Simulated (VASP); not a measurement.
# TePtSe (P3m1) in VASP: a series of runs

Runs on TePtSe. Level: PBEsol. Tasks: single point, relaxation of cell and atoms.

Everything below comes from runs of VASP 6.6.1. Logs are shortened: lines on timing, memory, paths and dates and some standing lists are left out, and cuts for length are marked.

## (1) The cell of the first run

Symmetry: P3m1, No. 156, trigonal system. Conventional cell: a = 3.912 Å, b = 3.912 Å, c = 4.947 Å, α = 90.00°, β = 90.00°, γ = 120.00°. Within 3.5 Å of Te (site symmetry 3m) lie 3 Pt at 2.65 Å and 6 Se at 3.25 to 3.46 Å. Within 3.4 Å of Pt (site symmetry 3m) lie 3 Se at 2.58 Å and 3 Te at 2.65 Å. Se (site symmetry 3m) has 3 Pt at 2.58 Å and 6 Te at 3.25 to 3.46 Å within 3.5 Å.

## (2) Single point, PBEsol

The input, INCAR:

```
SYSTEM = TePtSe
ALGO = Normal
EDIFF = 1E-7
ENCUT = 520
GGA = PS
ISIF = 2
ISMEAR = 0
LASPH = .True.
LCHARG = .True.
LELF = .True.
LREAL = .False.
LVHAR = .True.
LWAVE = .False.
NBANDS = 18
NELM = 100
PREC = Accurate
SIGMA = 0.1
```

The input, KPOINTS:

```
k-points
0
Gamma
  12 12 8
  0 0 0
```

The input, POSCAR:

```
TePtSe
1.0
    3.9124280436      0.0000000000      0.0000000000
   -1.9562140218      3.3882620762      0.0000000000
    0.0000000000      0.0000000000      4.9472282861
Te Pt Se
1 1 1
Direct
    0.0000000000      0.0000000000      0.2690419913
    0.3333333333      0.6666666667      0.9904821779
    0.6666666667      0.3333333333      0.7404748308
```

Potentials or basis: VASP PAW PBE potentials, release 64 (Te, Pt, Se).

Launch:

```bash
> cat potpaw_PBE.64/Te/POTCAR potpaw_PBE.64/Pt/POTCAR potpaw_PBE.64/Se/POTCAR > POTCAR
> mpirun -np 1 vasp_std > vasp.out
```

OUTCAR:

```text
SYSTEM = TePtSe
   EDIFF = 1E-7
   ENCUT = 520
   GGA = PS
   ISIF = 2
   ISMEAR = 0
   LASPH = .True.
   LREAL = .False.
   NELM = 100
   PREC = Accurate

 ion  position               nearest neighbor table
   1  0.000  0.000  0.269-   2 2.65   2 2.65   2 2.65
   2  0.333  0.667  0.990-   3 2.58   3 2.58   3 2.58   1 2.65   1 2.65   1 2.65
   3  0.667  0.333  0.740-   2 2.58   2 2.58   2 2.58

  LATTYP: Found a hexagonal cell.
 ALAT       =     3.9124280436
 C/A-ratio  =     1.2644905493

  Lattice vectors:

 A1 = (   3.9124280436,   0.0000000000,   0.0000000000)
 A2 = (  -1.9562140218,   3.3882620762,   0.0000000000)
 A3 = (   0.0000000000,   0.0000000000,   4.9472282861)

Analysis of symmetry for initial positions (statically):
=====================================================================
 Subroutine PRICEL returns:
 Original cell was already a primitive cell.

 Routine SETGRP: Setting up the symmetry group for a
 hexagonal supercell.

 Subroutine GETGRP returns: Found  6 space group operations
 (whereof  6 operations were pure point group operations)
 out of a pool of 24 trial point group operations.

The static configuration has the point symmetry C_3v.

Analysis of symmetry for dynamics (positions and initial velocities):
=====================================================================
 Subroutine PRICEL returns:
 Original cell was already a primitive cell.

 Routine SETGRP: Setting up the symmetry group for a
 hexagonal supercell.

 Subroutine GETGRP returns: Found  6 space group operations
 (whereof  6 operations were pure point group operations)
 out of a pool of 24 trial point group operations.

The dynamic configuration has the point symmetry C_3v.

 Subroutine INISYM returns: Found  6 space group operations
 (whereof  6 operations are pure point group operations),
 and found     1 'primitive' translations

----------------------------------------------------------------------------------------

                                     Primitive cell

  volume of cell :      65.5821

  direct lattice vectors                    reciprocal lattice vectors
     3.912428044  0.000000000  0.000000000     0.255595755  0.147568278  0.000000000
    -1.956214022  3.388262076  0.000000000     0.000000000  0.295136556  0.000000000
     0.000000000  0.000000000  4.947228286     0.000000000  0.000000000  0.202133385

  length of vectors
     3.912428044  3.912428044  4.947228286     0.295136556  0.295136556  0.202133385

  position of ions in fractional coordinates (direct lattice)
     0.000000000  0.000000000  0.269041991
     0.333333333  0.666666667  0.990482178
     0.666666667  0.333333333  0.740474831

  ion indices of the primitive-cell ions
   primitive index   ion index
                 1           1
                 2           2
                 3           3

----------------------------------------------------------------------------------------

 KPOINTS: k-points

Automatic generation of k-mesh.
 Grid dimensions read from file:
 generate k-points for:   12   12    8

 Generating k-lattice:

  Cartesian coordinates                     Fractional coordinates (reciprocal lattice)
     0.021299646  0.012297357  0.000000000     0.083333333  0.000000000  0.000000000
     0.000000000  0.024594713  0.000000000     0.000000000  0.083333333  0.000000000
     0.000000000  0.000000000  0.025266673     0.000000000  0.000000000  0.125000000

  Length of vectors
     0.024594713  0.024594713  0.025266673

  Shift w.r.t. Gamma in fractional coordinates (k-lattice)
     0.000000000  0.000000000  0.000000000

 Subroutine IBZKPT returns following result:
 ===========================================

 Found    131 irreducible k-points:

 Following reciprocal coordinates:
            Coordinates               Weight
  0.000000  0.000000  0.000000      1.000000
  0.083333 -0.000000  0.000000      6.000000
  0.166667  0.000000  0.000000      6.000000
  0.250000 -0.000000  0.000000      6.000000
  0.333333 -0.000000  0.000000      6.000000
  0.416667 -0.000000  0.000000      6.000000
[... 16 lines left out ...]
  0.166667  0.000000  0.125000      6.000000
  0.000000  0.166667  0.125000      6.000000
 [... further k-points ...]
   k-points           NKPTS =    131   k-points in BZ     NKDIM =    131   number of bands    NBANDS=     18
   number of dos      NEDOS =    301   number of ions     NIONS =      3
   total plane-waves  NPLWV =  36000
   dimension x,y,z NGX =    30 NGY =   30 NGZ =   40
   dimension x,y,z NGXF=    60 NGYF=   60 NGZF=   80
   ions per type =               1   1   1
   NGX,Y,Z   is equivalent  to a cutoff of  12.75, 12.75, 13.44 a.u.
   NGXF,Y,Z  is equivalent  to a cutoff of  25.50, 25.50, 26.88 a.u.
 SYSTEM =  TePtSe
   PREC   = accura    normal or accurate (medium, high low for compatibility)
   ISTART =      0    job   : 0-new  1-cont  2-samecut
   ICHARG =      2    charge: 1-file 2-atom 10-const
   ISPIN  =      1    spin polarized calculation?
   LNONCOLLINEAR =      F non collinear calculations
   LSORBIT =      F    spin-orbit coupling
   LASPH  =      T    aspherical Exc in radial PAW
   ENCUT  =  520.0 eV  38.22 Ry    6.18 a.u.   7.27  7.27  9.20*2*pi/ulx,y,z
   NELM   =    100;   NELMIN=  2; NELMDL= -5     # of ELM steps
   EDIFF  = 0.1E-06   stopping-criterion for ELM
   LREAL  =      F    real-space projection
   EDIFFG = 0.1E-05   stopping-criterion for IOM
   NSW    =      0    number of steps for IOM
   IBRION =     -1    ionic relax: 0-MD 1-quasi-New 2-CG
   NFREE  =      0    steps in history (QN), initial steepest desc. (CG)
   ISIF   =      2    stress and relaxation
   ISYM   =      2    0-nonsym 1-usesym 2-fastsym
   POTIM  = 0.5000    time-step for ionic-motion
   TEBEG  =    0.0;   TEEND  =   0.0 temperature during run
   PSTRESS=    0.0 pullay stress
   NELECT =      22.0000    total number of electrons
   NUPDOWN=      -1.0000    fix difference up-down
   EMIN   =  10.00;   EMAX   =-10.00  energy-range for DOS
   EFERMI =   0.00;   METHOD = LEGACY
   ISMEAR =     0;   SIGMA  =   0.10  broadening in eV -4-tet -1-fermi 0-gaus
   EFERMI_NEDOS =   21; number of points for ismear=-14 and -15
   IALGO  =     38    algorithm
   IMIX   =      4    mixing-type and parameters
     AMIX     =   0.40;   BMIX     =  1.00
     AMIX_MAG =   1.60;   BMIX_MAG =  1.00
  volume/ion in A,a.u.               =      21.86       147.52
  Fermi-wavevector in a.u.,A,eV,Ry     =   1.137507  2.149576 17.604870  1.293921
  Thomas-Fermi vector in A             =   2.274212
   LORBIT       =      0    0 simple, 1 ext, 2 COOP (PROOUT), +10 PAW based schemes
   GGA     = PS    functional components
   LHFCALC =     F    Hartree Fock is set to
   AEXX    =    0.0000 exact exchange contribution
   IVDW    =     0    specifies the selected vdW correction
   LEPSILON=     F    determine dielectric tensor
   LRPA    =     F    only Hartree local field effects (RPA)
 non-spin polarized calculation
 Gauss-broadening in eV      SIGMA  =   0.10
  energy-cutoff  :      520.00
  volume of cell :       65.58
 maximum number of plane-waves:      1789
 NGX is ok and might be reduce to    30
   NGX = 15   NGY = 15   NGZ = 19

 number of electron      22.0000000 magnetization

 Free energy of the ion-electron system (eV)
  ---------------------------------------------------
  ext. energy  EPLUGINS =         0.00000000
  ---------------------------------------------------
  free energy    TOTEN  =       -15.56018862 eV

  energy without entropy =      -15.55504655  energy(sigma->0) =      -15.55761758

 E-fermi :   7.7981     XC(G=0): -10.8865

 val. band max:        7.7818409199   @ k =   0.1667   0.0833   0.1250
 cond. band min:       7.8234130383   @ k =   0.3333   0.0833   0.2500
 fundamental gap:      0.0415721184
 Fermi energy:         7.7980535027

 k-point     1 :       0.0000    0.0000    0.0000
  band No.  band energies     occupation
      1      -7.2315      2.00000
      2      -3.6452      2.00000
      3       0.8680      2.00000
      4       1.8245      2.00000
      5       1.8245      2.00000
      6       4.0518      2.00000
[... 10 lines left out ...]
     17      14.2867      0.00000
     18      17.6780      0.00000

 k-point     2 :       0.0833   -0.0000    0.0000
  band No.  band energies     occupation
      1      -7.1625      2.00000
      2      -3.6847      2.00000
      3       0.9581      2.00000
      4       1.8697      2.00000
      5       1.8958      2.00000
      6       3.9715      2.00000
[... 10 lines left out ...]
     17      14.4858      0.00000
     18      17.1046      0.00000

 k-point     3 :       0.1667    0.0000    0.0000
  band No.  band energies     occupation
      1      -6.9636      2.00000
      2      -3.7908      2.00000
      3       1.2184      2.00000
      4       1.9976      2.00000
      5       2.0926      2.00000
      6       3.6487      2.00000
[... 10 lines left out ...]
     17      14.9523      0.00000
     18      15.9609      0.00000

 k-point     4 :       0.2500   -0.0000    0.0000
  band No.  band energies     occupation
      1      -6.6613      2.00000
      2      -3.9341      2.00000
      3       1.6080      2.00000
      4       2.1830      2.00000
      5       2.3050      2.00000
      6       3.0216      2.00000
[... 10 lines left out ...]
     17      15.0661      0.00000
     18      15.5051      0.00000

 k-point     5 :       0.3333   -0.0000    0.0000
  band No.  band energies     occupation
      1      -6.3099      2.00000
      2      -4.0817      2.00000
      3       1.6895      2.00000
      4       2.2387      2.00000
      5       2.3747      2.00000
      6       3.0507      2.00000
[... 10 lines left out ...]
     17      14.6782      0.00000
     18      15.7103      0.00000

 k-point     6 :       0.4167   -0.0000    0.0000
  band No.  band energies     occupation
      1      -6.0046      2.00000
      2      -4.2011      2.00000
      3       1.1168      2.00000
      4       2.5059      2.00000
      5       2.6470      2.00000
      6       3.5602      2.00000
[... 10 lines left out ...]
     17      14.3528      0.00000
     18      16.8886      0.00000

 k-point     7 :       0.5000   -0.0000    0.0000
  band No.  band energies     occupation
      1      -5.8774      2.00000
      2      -4.2505      2.00000
      3       0.8807      2.00000
      4       2.5479      2.00000
      5       2.8516      2.00000
      6       4.0101      2.00000
[... 10 lines left out ...]
     17      14.2360      0.00000
     18      17.7045      0.00000

 k-point     8 :       0.0833    0.0833    0.0000
  band No.  band energies     occupation
      1      -7.0285      2.00000
      2      -3.7570      2.00000
      3       1.1329      2.00000
      4       1.9577      2.00000
      5       2.0290      2.00000
      6       3.8438      2.00000
[... 10 lines left out ...]
     17      14.9572      0.00000
     18      16.0869      0.00000
[... 229 lines left out ...]
     17      15.8980      0.00000
     18      17.8033      0.00000

 k-point    20 :       0.0000    0.0000    0.1250
  band No.  band energies     occupation
      1      -7.1618      2.00000
      2      -3.8736      2.00000
      3       1.1658      2.00000
      4       1.8401      2.00000
      5       1.8401      2.00000
      6       4.0431      2.00000
[... 10 lines left out ...]
     17      14.2040      0.00000
     18      17.5490      0.00000

 k-point    21 :       0.0833   -0.0000    0.1250
  band No.  band energies     occupation
      1      -7.0946      2.00000
      2      -3.8928      2.00000
      3       1.1698      2.00000
      4       1.8598      2.00000
      5       1.9897      2.00000
      6       3.9307      2.00000
[... 10 lines left out ...]
     17      14.7462      0.00000
     18      16.3900      0.00000

 k-point    22 :       0.0000    0.0833    0.1250
  band No.  band energies     occupation
      1      -7.0938      2.00000
      2      -3.8974      2.00000
      3       1.1898      2.00000
      4       1.9090      2.00000
      5       1.9316      2.00000
      6       3.9765      2.00000
[... 10 lines left out ...]
     17      14.2931      0.00000
     18      16.4370      0.00000

 k-point    23 :       0.1667    0.0000    0.1250
  band No.  band energies     occupation
      1      -6.9027      2.00000
      2      -3.9390      2.00000
      3       1.2064      2.00000
      4       1.9577      2.00000
      5       2.3331      2.00000
      6       3.4841      2.00000
[... 10 lines left out ...]
     17      15.5715      0.00000
     18      15.6431      0.00000

 k-point    24 :       0.0000    0.1667    0.1250
  band No.  band energies     occupation
      1      -6.8967      2.00000
      2      -3.9709      2.00000
      3       1.3360      2.00000
      4       2.0604      2.00000
      5       2.1758      2.00000
      6       3.7306      2.00000
[... 10 lines left out ...]
     17      14.3985      0.00000
     18      15.3607      0.00000

 [... further k-points ...]

------------------------ aborting loop because EDIFF is reached ----------------------------------------

  FORCE on cell =-STRESS in cart. coord.  units (eV):
  Direction    XX          YY          ZZ          XY          YZ          ZX
  --------------------------------------------------------------------------------------
  -------------------------------------------------------------------------------------
  Total       -0.0122568     -0.0122568     -0.0202835      0.0000000      0.0000000      0.0000000
  in kB       -0.2994352     -0.2994352     -0.4955276      0.0000000      0.0000000      0.0000000
  external PRESSURE =      -0.3647993 kB  Pullay stress =       0.0000000 kB

 VOLUME and BASIS-vectors are now :
 -----------------------------------------------------------------------------
  energy-cutoff  :      520.00
  volume of cell :       65.58
      direct lattice vectors                 reciprocal lattice vectors
     3.912428044  0.000000000  0.000000000     0.255595755  0.147568278  0.000000000
    -1.956214022  3.388262076  0.000000000     0.000000000  0.295136556  0.000000000
     0.000000000  0.000000000  4.947228286     0.000000000  0.000000000  0.202133385

 POSITION                                       TOTAL-FORCE (eV/Angst)
 -----------------------------------------------------------------------------------
      0.00000      0.00000      1.33101        -0.000000      0.000000      0.003698
     -0.00000      2.25884      4.90014         0.000000      0.000000      0.006488
      1.95621      1.12942      3.66330         0.000000     -0.000000     -0.010186
 -----------------------------------------------------------------------------------
    total drift:                                0.000000      0.000000      0.000294

  FREE ENERGIE OF THE ION-ELECTRON SYSTEM (eV)
  ---------------------------------------------------
  free  energy   TOTEN  =       -15.5601886177 eV

  energy  without entropy=      -15.5550465452  energy(sigma->0) =      -15.55761758
```

Wall time 3.1 min (1 thread of Intel Xeon 6975P-C (Granite Rapids), shared host); peak memory 0.32 GiB.

What came out:

```yaml
Free_energy: -15.5602 eV
Pressure: 0.0 GPa
Largest_force: 0.010 eV/Å
Band_gap_on_the_k_mesh: zero (bands 11 and 12 overlap by 1.46 eV)
```

Forces in eV/Å, atoms in the order of the input:
```
Te   0.000  0.000  0.004
Pt   0.000  0.000  0.006
Se   0.000  0.000 -0.010
```

Caveat: the PAW data sets were made with another functional, which shifts forces and pressure a little; spin-orbit coupling is left out, which moves the levels of the heavy elements.

## (3) Relaxation of cell and atoms, PBEsol

This run uses another cell than the first one, of 23.55 Å³/atom.

The input, INCAR:

```
SYSTEM = TePtSe
PREC     = Accurate       ! precision mode
ENCUT    = 600            ! plane-wave cutoff, eV
EDIFF    = 1E-6           ! SCF threshold, eV
ISMEAR   = 0              ! smearing method
SIGMA    = 0.1            ! smearing width, eV
LREAL    = .FALSE.        ! projectors in reciprocal space
LASPH    = .TRUE.         ! aspherical terms in the spheres
NELM     = 100            ! most SCF steps
ALGO     = Normal         ! electronic algorithm
ISIF     = 3              ! what is computed and relaxed
LWAVE    = .FALSE.        ! write WAVECAR
LCHARG   = .FALSE.        ! write CHGCAR
GGA      = PS             ! functional
IBRION   = 2              ! ionic algorithm
NSW      = 100            ! ionic steps
EDIFFG   = -0.005         ! ionic threshold
```

The input, KPOINTS:

```
regular mesh
0
G
  12 12 8
  0 0 0
```

The input, POSCAR:

```
TePtSe
1.0
    3.9076674072      0.0000000000      0.0000000000
   -1.9538337036      3.3841392442      0.0000000000
    0.0000000000      0.0000000000      5.3424144800
Te Pt Se
1 1 1
Direct
    0.0000000000      0.0000000000      0.2526146700
    0.3333333300      0.6666666700      0.9924856600
    0.6666666700      0.3333333300      0.7548986700
```

Potentials or basis: VASP PAW PBE potentials, release 64 (Te, Pt, Se).

Launch:

```bash
> cat potpaw_PBE.64/Te/POTCAR potpaw_PBE.64/Pt/POTCAR potpaw_PBE.64/Se/POTCAR > POTCAR
> mpirun -np 1 vasp_std > vasp.out
```

Wall time 23 min (1 thread of Intel Xeon 6975P-C (Granite Rapids), shared host); peak memory 0.4 GiB.

Results (log left out):

```
Free energy                           : -15.5605 eV
Relaxed volume                        : 21.85 Å³/atom
Relaxed cell                          : a = 3.912 Å, b = 3.912 Å, c = 4.945 Å, α = 90.00°, β = 90.00°, γ = 120.00°
Space group after relaxing (to 0.1 Å) : P3m1 (No. 156)
Energy gained by relaxing             : 19.3 meV/atom
Ionic steps                           : 19
Pressure after relaxing               : 0.0 GPa
Band gap on the k mesh                : zero (bands 11 and 12 overlap by 1.45 eV)
```

Forces on the atoms (eV/Å):
```
Te   0.000  0.000  0.001
Pt   0.000  0.000 -0.003
Se   0.000  0.000  0.001
```

Step by step:
```tsv
step	energy change (eV)	largest force (eV/Å)	pressure (GPa)	volume (Å³)
1	0.0000	0.1172	-2.42	70.65
2	0.0058	0.6791	3.56	67.07
3	-0.0139	0.2910	0.13	68.98
4	-0.0238	0.2319	0.08	68.49
5	-0.0408	0.4023	0.13	66.99
6	-0.0499	0.2373	-0.43	66.78
7	-0.0546	0.0409	-1.20	66.44
8	-0.0564	0.1472	0.33	65.19
9	-0.0572	0.0857	-0.20	65.62
10	-0.0577	0.0380	-0.03	65.55
11	-0.0578	0.0326	0.10	65.51
12	-0.0579	0.0195	-0.05	65.58
13	-0.0579	0.0210	-0.06	65.59
14	-0.0579	0.0108	-0.02	65.56
15	-0.0579	0.0064	0.00	65.55
16	-0.0579	0.0053	0.00	65.55
17	-0.0579	0.0014	-0.01	65.55
18	-0.0579	0.0012	-0.02	65.56
19	-0.0579	0.0026	0.00	65.55
```

Final structure:
```cif
data_structure
_symmetry_space_group_name_H-M 'P 1'
_symmetry_Int_Tables_number 1
_cell_length_a 3.9124
_cell_length_b 3.9124
_cell_length_c 4.9452
_cell_angle_alpha 90.000
_cell_angle_beta 90.000
_cell_angle_gamma 120.000
_cell_volume 65.55
loop_
_atom_site_label
_atom_site_type_symbol
_atom_site_fract_x
_atom_site_fract_y
_atom_site_fract_z
_atom_site_occupancy
Te1 Te 0.00000 0.00000 0.26920 1
Pt1 Pt 0.33333 0.66667 0.99058 1
Se1 Se 0.66667 0.33333 0.74022 1
```

Levels at points of the mesh, in eV from the Fermi level:
```csv
k point,band 9,band 10,band 11,band 12,band 13,band 14
"(0.00, 0.00, 0.00)",-0.77,-0.77,1.09,1.09,1.23,2.60
"(0.50, 0.00, 0.00)",-3.34,-3.20,-2.83,0.31,2.62,4.37
"(0.00, 0.00, 0.50)",-1.49,-1.49,-1.48,2.40,2.40,4.58
"(0.50, 0.00, 0.50)",-3.13,-2.46,-0.86,0.51,1.39,4.47
```

Caveat: the PAW data sets were made with another functional, which shifts forces and pressure a little; spin-orbit coupling is left out, which moves the levels of the heavy elements.

[end of part 1 of 2]

The gap in the log of VASP goes by the Fermi energy; the results here count the filled bands.